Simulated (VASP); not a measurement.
# ZrHg (P4/mmm) in VASP: further runs, part 3 of 3

VASP 6.6.1.

### Step 6. Electric field gradients, PBEsol (zz strain of +1 %)

Input file INCAR:

```
PREC     = Accurate       # precision mode
ENCUT    = 520            # plane-wave cutoff, eV
EDIFF    = 1E-8           # SCF threshold, eV
ISMEAR   = -1             # smearing method
SIGMA    = 0.03           # smearing width, eV
LREAL    = False          # projectors in reciprocal space
LASPH    = True           # aspherical terms in the spheres
NELM     = 60             # most SCF steps
ALGO     = Normal         # electronic algorithm
ISIF     = 2              # what is computed and relaxed
LWAVE    = False          # write WAVECAR
LCHARG   = False          # write CHGCAR
GGA      = PS             # functional
LEFG     = True         
NBANDS   = 19             # bands
```

Input file KPOINTS:

```
Automatic mesh
0
Gamma
  13 13 10
```

Input file POSCAR:

```
ZrHg
1.0
    3.1470000000      0.0000000000      0.0000000000
    0.0000000000      3.1470000000      0.0000000000
    0.0000000000      0.0000000000      4.2117000000
Zr Hg
1 1
Direct
    0.5000000000      0.5000000000      0.5000000000
    0.0000000000      0.0000000000      0.0000000000
```

Potentials or basis: VASP PAW PBE potentials, release 64 (Zr_sv, Hg).

Started as:

```sh
$ cat potpaw_PBE.64/Zr_sv/POTCAR potpaw_PBE.64/Hg/POTCAR > POTCAR
$ mpirun -np 1 vasp_std > vasp.out
```

OUTCAR:

```text
PREC = Accurate
   ENCUT = 520
   EDIFF = 1E-8
   ISMEAR = -1
   LREAL = False
   LASPH = True
   NELM = 60
   ISIF = 2
   GGA = PS

 ion  position               nearest neighbor table
   1  0.500  0.500  0.500-   2 3.06   2 3.06   2 3.06   2 3.06   2 3.06   2 3.06   2 3.06   2 3.06

   2  0.000  0.000  0.000-   1 3.06   1 3.06   1 3.06   1 3.06   1 3.06   1 3.06   1 3.06   1 3.06

  LATTYP: Found a simple tetragonal cell.
 ALAT       =     3.1470000000
 C/A-ratio  =     1.3383222116

  Lattice vectors:

 A1 = (   3.1470000000,   0.0000000000,   0.0000000000)
 A2 = (   0.0000000000,   3.1470000000,   0.0000000000)
 A3 = (   0.0000000000,   0.0000000000,   4.2117000000)

Analysis of symmetry for initial positions (statically):
=====================================================================
 Subroutine PRICEL returns:
 Original cell was already a primitive cell.

[... 719 lines left out ...]
  volume of cell :       41.71
      direct lattice vectors                 reciprocal lattice vectors
     3.147000000  0.000000000  0.000000000     0.317762949  0.000000000  0.000000000
     0.000000000  3.147000000  0.000000000     0.000000000  0.317762949  0.000000000
     0.000000000  0.000000000  4.211700000     0.000000000  0.000000000  0.237433815

 POSITION                                       TOTAL-FORCE (eV/Angst)
 -----------------------------------------------------------------------------------
      1.57350      1.57350      2.10585         0.000000      0.000000      0.000000
      0.00000      0.00000      0.00000         0.000000      0.000000      0.000000
 -----------------------------------------------------------------------------------
    total drift:                                0.000000      0.000000     -0.000000

  FREE ENERGIE OF THE ION-ELECTRON SYSTEM (eV)
  ---------------------------------------------------
  free  energy   TOTEN  =       -10.2504440450 eV

  energy  without entropy=      -10.2438110162  energy(sigma->0) =      -10.24712753

 Electric field gradients (V/A^2)
---------------------------------------------------------------------
 ion       V_xx      V_yy      V_zz      V_xy      V_xz      V_yz
---------------------------------------------------------------------
   1     -14.038   -14.038    28.075     0.000    -0.000     0.000
   2     130.549   130.549  -261.098     0.000    -0.000    -0.000
---------------------------------------------------------------------

 Electric field gradients after diagonalization (V/A^2)
 (convention: |V_zz| > |V_xx| > |V_yy|)
----------------------------------------------------------------------
 ion       V_xx      V_yy      V_zz     asymmetry (V_yy - V_xx)/ V_zz
----------------------------------------------------------------------
   1     -14.038   -14.038    28.075       0.000
   2     130.549   130.549  -261.098       0.000
----------------------------------------------------------------------

           NMR quadrupolar parameters

 Cq : quadrupolar parameter    Cq=e*Q*V_zz/h
 eta: asymmetry parameters     (V_yy - V_xx)/ V_zz
 Q  : nuclear electric quadrupole moment in mb (millibarn)
----------------------------------------------------------------------
 ion       Cq(MHz)       eta       Q (mb)
----------------------------------------------------------------------
   1       0.068       0.000       1.000
   2      -0.631       0.000       1.000
----------------------------------------------------------------------
```

OSZICAR:

```text
N       E                     dE             d eps       ncg     rms          rms(c)
DAV:   1     0.202948468917E+03    0.20295E+03   -0.13166E+04  6464   0.127E+03
DAV:   2    -0.960940160223E+00   -0.20391E+03   -0.19840E+03  6949   0.356E+02
DAV:   3    -0.106931915151E+02   -0.97323E+01   -0.96114E+01 10530   0.687E+01
DAV:   4    -0.109723132999E+02   -0.27912E+00   -0.27804E+00  7749   0.799E+00
DAV:   5    -0.109766670531E+02   -0.43538E-02   -0.43534E-02  8231   0.916E-01    0.115E+01
DAV:   6    -0.103579737348E+02    0.61869E+00   -0.12025E+00  7162   0.108E+01    0.586E+00
DAV:   7    -0.102561130085E+02    0.10186E+00   -0.27485E-01  7297   0.366E+00    0.180E+00
DAV:   8    -0.102511355123E+02    0.49775E-02   -0.17656E-02  8124   0.869E-01    0.857E-01
DAV:   9    -0.102504528806E+02    0.68263E-03   -0.27815E-03  7518   0.558E-01    0.779E-02
DAV:  10    -0.102504341338E+02    0.18747E-04   -0.18145E-04  7846   0.807E-02    0.337E-02
DAV:  11    -0.102504435984E+02   -0.94646E-05   -0.14824E-05  8067   0.370E-02    0.920E-03
DAV:  12    -0.102504442572E+02   -0.65884E-06   -0.12142E-06  7557   0.104E-02    0.488E-03
DAV:  13    -0.102504440448E+02    0.21240E-06   -0.11370E-07  8436   0.278E-03    0.557E-04
DAV:  14    -0.102504440574E+02   -0.12574E-07   -0.43739E-09  4329   0.521E-04    0.184E-04
DAV:  15    -0.102504440465E+02    0.10913E-07   -0.48009E-10  3852   0.186E-04    0.289E-05
DAV:  16    -0.102504440450E+02    0.14761E-08   -0.64282E-11  3702   0.662E-05
   1 F= -.10250444E+02 E0= -.10247128E+02  d E =-.663303E-02
```

stdout:

```text
POSCAR found type information on POSCAR ZrHg
 POSCAR found :  2 types and       2 ions
 scaLAPACK will be used
 -----------------------------------------------------------------------------
|                                                                             |
|                                                                             |
|     You enforced a specific xc type in the INCAR file but a different       |
|     I HOPE YOU KNOW WHAT YOU ARE DOING!                                     |
|                                                                             |
 -----------------------------------------------------------------------------

 LDA part: xc-table for (Slater+PW92), standard interpolation
 POSCAR, INCAR and KPOINTS ok, starting setup
 FFT: planning ... GRIDC
 FFT: planning ... GRID_SOFT
 FFT: planning ... GRID
 WAVECAR not read
 entering main loop
ion   1

ion   2
```

It took 2.4 min on 1 thread of Intel Xeon Platinum 8259CL at 2.50GHz (Skylake/Cascade Lake), shared host; peak memory 0.25 GiB.

What came out:

* Free energy: -10.2504 eV
* Pressure: -1.5 GPa
* Band gap on the k mesh: zero (band 12 reaches 7.80 eV, above the bottom of band 13 at 6.39 eV)

Stress tensor (GPa, compression positive):
```
-1.77  0.00  0.00
 0.00 -1.77  0.00
 0.00  0.00 -0.94
```

Levels at points of the mesh, in eV from the Fermi level:
```
           k point  band 8  band 9  band 10  band 11  band 12  band 13  band 14  band 15  band 16  band 17
(0.00, 0.00, 0.00)   -7.05   -7.05    -6.62    -0.81    -0.55     1.55     3.32     3.32     4.31     7.84
(0.00, 0.00, 0.50)   -6.96   -6.60    -6.24    -4.45    -1.14     1.29     1.92     1.92     4.20    11.63
```

Electric field gradients, principal values (V/Å²):
```tsv
atom	least	middle	greatest (by size)
1 Zr	-14.038	-14.038	28.075
2 Hg	130.549	130.549	-261.098
```

Caveat: the cell differs from its parent crystal (zz strain of +1 %); without QUAD_EFG the Cq values of the log hold for a quadrupole moment of 1 mb, not for the nuclei; the PAW data sets were made with another functional, which shifts forces and pressure a little; spin-orbit coupling is left out, which moves the levels of the heavy elements.

### Step 7. The runs side by side

```tsv
cell	gap on the mesh (eV)	pressure (GPa)
a = 3.084, b = 3.084, c = 4.170 Å, 2 atoms	none	4.7
a = 3.116, b = 3.116, c = 4.170 Å, 2 atoms	none	2.1
a = 3.147, b = 3.147, c = 4.212 Å, 2 atoms	none	-1.5
```

Alike in all rows: task electric field gradients; level PBEsol; potentials or basis VASP PAW PBE potentials, release 64 (Zr_sv, Hg); no spin polarisation; k mesh 13 × 13 × 10; cutoff (eV) 520; smearing fermi-dirac 0.03 eV.

Caveats: the PAW data sets were made with another functional, which shifts forces and pressure a little; spin-orbit coupling is left out, which moves the levels of the heavy elements.

Total energies depend on the potentials used, so only differences within one code and one set of settings carry meaning.
